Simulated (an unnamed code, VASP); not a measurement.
# Cross-check of TiS2 (P3m1) between VASP and the unnamed code, part 2 of 2

Wanted: the spread between two codes on one cell, functional and k mesh. The two relaxations start from unlike cells of this crystal (the structure described is the unnamed code's start), so only their ends are compared.

VASP 6.6.1 and the unnamed code.

So far: The starting structure; the unnamed code: relaxation of cell and atoms, PBE.

## 3. VASP: relaxation of cell and atoms, PBE

Level of this step: PBE, no spin polarisation; plane waves and PAW (Ti_sv, S) (VASP).

Its own start cell and the same functional, mesh and smearing now go to VASP, with its own data sets.

Lines of VASP's logs that name or quote its potential files are left out.

INCAR

```
SYSTEM = TiS2
PREC = Accurate
ENCUT = 500
EDIFF = 1E-07
NELM = 120
ISMEAR = -1
SIGMA = 0.05
LREAL = .FALSE.
ALGO = Normal
GGA = PE
NBANDS = 45
LASPH = .TRUE.
LORBIT = 11
LWAVE = .FALSE.
LCHARG = .FALSE.
ISIF = 3
IBRION = 2
NSW = 80
EDIFFG = -0.005
GGA_COMPAT = .FALSE.
NELMIN = 4
KPAR = 2
```

POSCAR

```
TiS2
1.0
    3.4117775879      0.0000000000      0.0000000000
   -1.7058887939      2.9546854719      0.0000000000
    0.0000000000      0.0000000000     19.1575729851
Ti S
3 6
Direct
    0.3333333895      0.6666667790      0.4998183896
    0.3333333895      0.6666667790      0.8359601625
    0.3333333895      0.6666667790      0.1642182831
    0.6666666105      0.3333332210      0.5739974597
    0.6666666105      0.3333332210      0.9101190904
    0.6666666105      0.3333332210      0.2383900653
    0.0000000000      0.0000000000      0.7617885050
    0.0000000000      0.0000000000      0.0900606739
    0.0000000000      0.0000000000      0.4256472319
```

KPOINTS

```
Automatic mesh
0
Gamma
13 13 3
0 0 0
```

The projector-augmented-wave data sets are Ti_sv and S (PBE family, release 64).

On the command line:

```sh
$ mpirun -np 2 vasp_std
```

Numbers of over 12 decimals in the logs are rounded to 6 here.

Output:

```text
[banner, memory and clock lines left out]
running    2 mpi-ranks, on    1 nodes
 distrk:  each k-point on    1 cores,    2 groups
 distr:  one band on    1 cores,    1 groups

 POSCAR found type information on POSCAR TiS
 POSCAR found :  2 types and       9 ions
 LDA part: xc-table for (Slater+PW92), standard interpolation
 POSCAR, INCAR and KPOINTS ok, starting setup
 FFT: planning ... GRIDC
 FFT: planning ... GRID_SOFT
 FFT: planning ... GRID
 WAVECAR not read
 entering main loop
       N       E                     dE             d eps       ncg     rms          rms(c)
DAV:   1     0.839943368419E+03    0.83994E+03   -0.33559E+04  5216   0.158E+03
DAV:   2     0.646894935123E+02   -0.77525E+03   -0.75283E+03  5272   0.461E+02
DAV:   3    -0.589227797505E+02   -0.12361E+03   -0.12005E+03  7558   0.160E+02
DAV:   4    -0.706855308238E+02   -0.11763E+02   -0.11731E+02  7704   0.456E+01
DAV:   5    -0.715195784472E+02   -0.83405E+00   -0.83377E+00  7343   0.101E+01    0.250E+01
DAV:   6    -0.626293740060E+02    0.88902E+01   -0.99333E+01  6542   0.568E+01    0.194E+01
DAV:   7    -0.609206922022E+02    0.17087E+01   -0.45972E+01  6715   0.367E+01    0.972E+00
DAV:   8    -0.600311699961E+02    0.88952E+00   -0.99848E+00  6446   0.176E+01    0.481E+00
DAV:   9    -0.599739515351E+02    0.57218E-01   -0.62718E-01  7361   0.397E+00    0.284E+00
DAV:  10    -0.599027614458E+02    0.71190E-01   -0.72160E-01  6578   0.440E+00    0.112E+00
DAV:  11    -0.599005564118E+02    0.22050E-02   -0.93833E-02  6531   0.172E+00    0.542E-01
DAV:  12    -0.598992389892E+02    0.13174E-02   -0.28751E-02  7108   0.864E-01    0.349E-01
DAV:  13    -0.598980836685E+02    0.11553E-02   -0.10436E-02  6685   0.516E-01    0.215E-01
DAV:  14    -0.598980849266E+02   -0.12581E-05   -0.37895E-04  7001   0.998E-02    0.172E-01
DAV:  15    -0.598980701322E+02    0.14794E-04   -0.14108E-04  6266   0.625E-02    0.876E-02
DAV:  16    -0.598980588021E+02    0.11330E-04   -0.42772E-05  6822   0.332E-02    0.721E-02
DAV:  17    -0.598980474256E+02    0.11377E-04   -0.37905E-05  7023   0.317E-02    0.408E-02
DAV:  18    -0.598980448122E+02    0.26133E-05   -0.88794E-06  7490   0.147E-02    0.250E-02
DAV:  19    -0.598980428373E+02    0.19749E-05   -0.64640E-06  6642   0.129E-02    0.128E-02
DAV:  20    -0.598980423112E+02    0.52611E-06   -0.43492E-06  7026   0.103E-02    0.447E-03
DAV:  21    -0.598980423355E+02   -0.24324E-07   -0.21068E-07  3500   0.257E-03
   1 F= -.59898042E+02 E0= -.59893520E+02  d E =-.598980E+02
[... from here on, the cycles between the ionic steps are left out ...]
   2 F= -.59898060E+02 E0= -.59893528E+02  d E =-.180793E-04
   3 F= -.59898061E+02 E0= -.59893526E+02  d E =-.184752E-04
   9 F= -.59898208E+02 E0= -.59893610E+02  d E =-.894869E-04
  10 F= -.59898285E+02 E0= -.59893672E+02  d E =-.166435E-03
  11 F= -.59898327E+02 E0= -.59893686E+02  d E =-.208324E-03
  12 F= -.59898416E+02 E0= -.59893785E+02  d E =-.896021E-04
  13 F= -.59898512E+02 E0= -.59893906E+02  d E =-.185151E-03
  14 F= -.59898501E+02 E0= -.59893907E+02  d E =-.174535E-03
  15 F= -.59898544E+02 E0= -.59893973E+02  d E =-.425214E-04
 trial-energy change:   -0.000043  1 .order   -0.000041   -0.000102    0.000020
 step:   0.5902(harm=  0.5831)  dis= 0.00235  next Energy=   -59.898545 (dE=-0.441E-04)
 bond charge predicted
       N       E                     dE             d eps       ncg     rms          rms(c)
DAV:   1    -0.598985456728E+02   -0.19152E-05   -0.93877E-04  5225   0.181E-01    0.257E-02
DAV:   2    -0.598985487610E+02   -0.30882E-05   -0.10797E-04  5967   0.626E-02    0.166E-02
DAV:   3    -0.598985456972E+02    0.30639E-05   -0.21232E-05  6209   0.264E-02    0.726E-03
DAV:   4    -0.598985450794E+02    0.61777E-06   -0.26721E-06  6329   0.964E-03    0.595E-03
DAV:   5    -0.598985448021E+02    0.27728E-06   -0.14600E-06  6912   0.437E-03    0.182E-03
DAV:   6    -0.598985448814E+02   -0.79263E-07   -0.18677E-07  3256   0.221E-03
  16 F= -.59898545E+02 E0= -.59893970E+02  d E =-.437319E-04
 curvature:  -2.32 expect dE=-0.204E-04 dE for cont linesearch -0.947E-07
 trial: gam=-0.07009 g(F)=  0.218E-05 g(S)=  0.662E-05 ort =-0.690E-05 (trialstep = 0.677E+00)
 search vector abs. value=  0.155E-04
 reached required accuracy - stopping structural energy minimisation
```

Hardware: 2 MPI ranks of Intel Xeon 6975P-C (Granite Rapids), shared host.

OUTCAR, selected parts (step 3):

```text
ion  position               nearest neighbor table
   1  0.333  0.667  0.500-   9 2.43   9 2.43   9 2.43   4 2.43   4 2.43   4 2.43
   2  0.333  0.667  0.836-   5 2.43   5 2.43   5 2.43   7 2.43   7 2.43   7 2.43
   3  0.333  0.667  0.164-   8 2.43   8 2.43   8 2.43   6 2.43   6 2.43   6 2.43
   4  0.667  0.333  0.574-   1 2.43   1 2.43   1 2.43
   5  0.667  0.333  0.910-   2 2.43   2 2.43   2 2.43
   6  0.667  0.333  0.238-   3 2.43   3 2.43   3 2.43
   7  0.000  0.000  0.762-   2 2.43   2 2.43   2 2.43
   8  0.000  0.000  0.090-   3 2.43   3 2.43   3 2.43
   9  0.000  0.000  0.426-   1 2.43   1 2.43   1 2.43

  LATTYP: Found a hexagonal cell.
 ALAT       =     3.4117775879
 C/A-ratio  =     5.6151295011

 Subroutine GETGRP returns: Found  6 space group operations
 (whereof  6 operations were pure point group operations)

The static configuration has the point symmetry C_3v.

 Found     56 irreducible k-points:

   k-points           NKPTS =     56   k-points in BZ     NKDIM =     56   number of bands    NBANDS=     45

   dimension x,y,z NGX =    28 NGY =   28 NGZ =  140
   dimension x,y,z NGXF=    56 NGYF=   56 NGZF=  280

   ENCUT  =  500.0 eV  36.75 Ry    6.06 a.u.   6.22  6.22 34.93*2*pi/ulx,y,z

   NELECT =      72.0000    total number of electrons

 k-points in reciprocal lattice and weights: Automatic mesh
   0.00000000  0.00000000  0.00000000       0.002
   0.07692308 -0.00000000  0.00000000       0.012
   0.15384615  0.00000000  0.00000000       0.012
   0.23076923  0.00000000  0.00000000       0.012
   0.30769231  0.00000000  0.00000000       0.012
   0.38461538 -0.00000000  0.00000000       0.012
   0.46153846  0.00000000  0.00000000       0.012
   0.07692308  0.07692308  0.00000000       0.012
   0.15384615  0.07692308  0.00000000       0.024
[...]
0.38461538  0.23076923  0.33333333       0.024
   0.30769231  0.30769231  0.33333333       0.024

 average (electrostatic) potential at core
       1 -77.7447       2 -77.7431       3 -77.7430       4 -87.0361       5 -87.0396
       6 -87.0345       7 -87.0344       8 -87.0396       9 -87.0363

 E-fermi :   4.0701

 k-point     1 :       0.0000    0.0000    0.0000
  band No.  band energies     occupation
    ...
     32       4.0918      0.78632
     33       4.0952      0.75418
     34       4.0952      0.75417
     35       4.1175      0.55862
     36       4.1175      0.55862
     37       4.5379      0.00017
     38       4.5379      0.00017
     39       4.5383      0.00017
     40       4.5383      0.00017
     41       4.5405      0.00016
    ...

 k-point     2 :       0.0769   -0.0000    0.0000
  band No.  band energies     occupation
    ...
     32       3.4898      1.99998
     33       3.4981      1.99998
     34       3.7324      1.99767
     35       3.7523      1.99653
     36       3.7595      1.99600
     37       4.6939      0.00001
     38       4.7028      0.00001
     39       4.7073      0.00001
     40       4.8764      0.00000
     41       4.8782      0.00000
    ...

 k-point     3 :       0.1538    0.0000    0.0000
  band No.  band energies     occupation
    ...
     32       2.9792      2.00000
     33       3.2778      2.00000
     34       3.3029      2.00000
     35       3.3084      2.00000
     36       3.5068      1.99997
     37       4.6471      0.00002
     38       4.6648      0.00001
     39       4.6915      0.00001
     40       5.2733      0.00000
     41       5.2770      0.00000
    ...

  Total       -0.0244235     -0.0244235     -0.0064608     -0.0000000      0.0000000     -0.0000000
  in kB       -0.2001042     -0.2001041     -0.0529338     -0.0000000      0.0000000     -0.0000000
  external PRESSURE =      -0.1510474 kB  Pullay stress =       0.0000000 kB

  energy-cutoff  :      500.00
  volume of cell :      195.55
      direct lattice vectors                 reciprocal lattice vectors
     3.412073773  0.000000000  0.000000000     0.293076899  0.169208060 -0.000000000
    -1.706036887  2.954941976  0.000000000    -0.000000000  0.338416121 -0.000000000
     0.000000000  0.000000000 19.395225982    -0.000000000 -0.000000000  0.051559080

 POSITION                                       TOTAL-FORCE (eV/Angst)
 -----------------------------------------------------------------------------------
      0.00000      1.96996      9.69477        -0.000000      0.000000     -0.000287
      0.00000      1.96996     16.20320        -0.000000     -0.000000     -0.004529
      0.00000      1.96996      3.19487         0.000000      0.000000      0.004755
      1.70604      0.98498     11.11583         0.000000      0.000000      0.000930
      1.70604      0.98498     17.62369         0.000000     -0.000000      0.000341
      1.70604      0.98498      4.61628         0.000000     -0.000000      0.000347
      0.00000      0.00000     14.78179        -0.000000     -0.000000     -0.000618
      0.00000      0.00000      1.77440        -0.000000     -0.000000     -0.000590
      0.00000      0.00000      8.27368         0.000000     -0.000000     -0.000348
 -----------------------------------------------------------------------------------
    total drift:                                0.000000     -0.001359      0.000105

  FREE ENERGIE OF THE ION-ELECTRON SYSTEM (eV)
  ---------------------------------------------------
  free  energy   TOTEN  =       -59.8985448814 eV

  energy  without entropy=      -59.8893955237  energy(sigma->0) =      -59.89397020

 reached required accuracy - stopping structural energy minimisation

 total charge
# of ion       s       p       d       tot
------------------------------------------
    1        2.189   6.191   1.787  10.167
    2        2.189   6.191   1.788  10.168
    3        2.189   6.191   1.788  10.168
    4        1.355   2.376   0.000   3.731
    5        1.355   2.376   0.000   3.731
    6        1.355   2.375   0.000   3.730
    7        1.355   2.375   0.000   3.730
    8        1.355   2.376   0.000   3.731
    9        1.355   2.376   0.000   3.731
--------------------------------------------------
tot         14.696  32.828   5.363  52.886

[... 3 further parts left out ...]
```

CONTCAR:

```
TiS2
   1.00000000000000
     3.4120737733768602    0.0000000000000048    0.0000000000000000
    -1.7060368866384215    2.9549419759027509    0.0000000000000000
     0.0000000000000002    0.0000000000000003   19.3952259816815982
  Ti              S
     3     6
Direct
     0.3333333894999981    0.6666667790000034    0.4998535438223561
     0.3333333894999981    0.6666667790000034    0.8354220558514009
     0.3333333894999981    0.6666667790000034    0.1647246892492142
     0.6666666105000019    0.3333332209999966    0.5731221794404470
     0.6666666105000019    0.3333332209999966    0.9086611577717900
     0.6666666105000019    0.3333332209999966    0.2380109963265170
     0.0000000000000000    0.0000000000000000    0.7621355109528822
     0.0000000000000000    0.0000000000000000    0.0914862869982652
     0.0000000000000000    0.0000000000000000    0.4265834409871335
```

This run has no spin polarisation, so a moment on Ti, if there is one, isn't seen. The run keeps the 6 symmetry operations of its start, so it cannot find a distortion of lower symmetry.

## 4. Side by side

Known differences besides the potentials themselves: the cutoff is 420 eV in the unnamed code and 500 eV in VASP; the unnamed code adds a Pulay correction to the stress that steers its cell, VASP none. Total energies have different zeros and are not compared.

Both answers:

| quantity | unnamed code | VASP | difference |
| --- | --- | --- | --- |
| volume (Å³) | 199.62 | 195.55 | +2.08 % |
| edge a after relaxation, in the typed setting (Å) | 3.414 | 3.412 | +0.06 % |
| edge c after relaxation, in the typed setting (Å) | 19.773 | 19.395 | +1.95 % |

## 5. Results

* difference in volume (relaxation of cell and atoms, PBE): 2.1 %

What this shows: The difference in volume is 2.1 % (relaxation of cell and atoms, PBE), beyond the 1.2 % picked in this series as the mark of a large difference, as far as the stopping tolerances let one tell. What causes the difference of the relaxation of cell and atoms, PBE pair stays open here. Such differences can come from data sets, numerical settings and the points named under the comparisons, not from the functional's error against experiment.

[Lines on the potential files, build, host, timing and source positions are cut from VASP's logs without a mark.]

[Logs are printed without paths, hosts, clocks, repeated set-up lines and the standing remarks that a program may print on its own settings, such as how far it seeks lower states.]

[Hosts, paths, dates, database ids (printed as entryN), source tags and the programs' standing remarks are cut or masked in the printed files.]

[VASP runs that did not converge can be left out without a line of their own.]
